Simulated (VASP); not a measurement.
IrRu:

```
Ir Ru
1.0
     2.72491    0.00000    0.00000
    -1.36246    2.35984    0.00000
     0.00000    0.00000    4.33070
Ir Ru
1 1
Cartesian
  0.0000 0.0000 2.1653
  1.3625 0.7866 0.0000
```

The cell comes from a database or a generator and needn't be the stable form of this composition.

```yaml
Program: VASP 6.6.1
Task: relaxation of cell and atoms
Functional: LDA
Potentials_or_basis: VASP PAW LDA potentials, release 64 (Ir, Ru_pv)
Cutoff: 600 eV
k_mesh: 10 × 10 × 6
Occupations: fermi-dirac, width 0.05 eV
Spin: no spin polarisation
```

At the start: pressure -10.5 GPa; volume 13.92 Å³/atom.

**Question.** Where does the relaxation end?

**Answer.** Over 13 steps the energy falls by 13.5 meV/atom and the volume is 13.52 Å³/atom (-2.9 %); space group P-6m2 (No. 187, to 0.05 Å).

Step by step:
| step | energy change (eV) | largest force (eV/Å) | pressure (GPa) | volume (Å³) |
| --- | --- | --- | --- | --- |
| 1 | 0.0000 | 0.0000 | -10.51 | 27.85 |
| 2 | 0.3820 | 0.0000 | 53.43 | 24.33 |
| 3 | -0.0269 | 0.0000 | -0.53 | 27.09 |
| 4 | -0.0270 | 0.0000 | -0.09 | 27.05 |
| 5 | -0.0270 | 0.0000 | 0.14 | 27.04 |
| 6 | -0.0270 | 0.0000 | 0.15 | 27.04 |
| 7 | -0.0271 | 0.0000 | 0.14 | 27.04 |
| 8 | -0.0271 | 0.0000 | 0.15 | 27.04 |
| 9 | -0.0270 | 0.0000 | 0.16 | 27.04 |
| 10 | -0.0271 | 0.0000 | 0.15 | 27.04 |
| 11 | -0.0271 | 0.0000 | 0.16 | 27.04 |
| 12 | -0.0270 | 0.0000 | -0.39 | 27.08 |
| 13 | -0.0271 | 0.0000 | -0.04 | 27.05 |

Final structure:
```yaml
crystal:
  lattice:
    - [2.69686, 0.00000, 0.00000]
    - [-1.34843, 2.33555, 0.00000]
    - [0.00000, 0.00000, 4.29431]
  atoms:
    - { symbol: Ir, position: [0.00000, 0.00000, 0.50000] }
    - { symbol: Ru, position: [0.66667, 0.33333, 0.00000] }
```

Cost: the LDA cell relaxation behind this (2 atoms in its input) needed 95 s of wall time on one MPI rank of Intel Xeon Platinum 8375C (Ice Lake). Command: `mpirun -np 1 vasp_std > vasp.out`. The host was shared with other jobs.
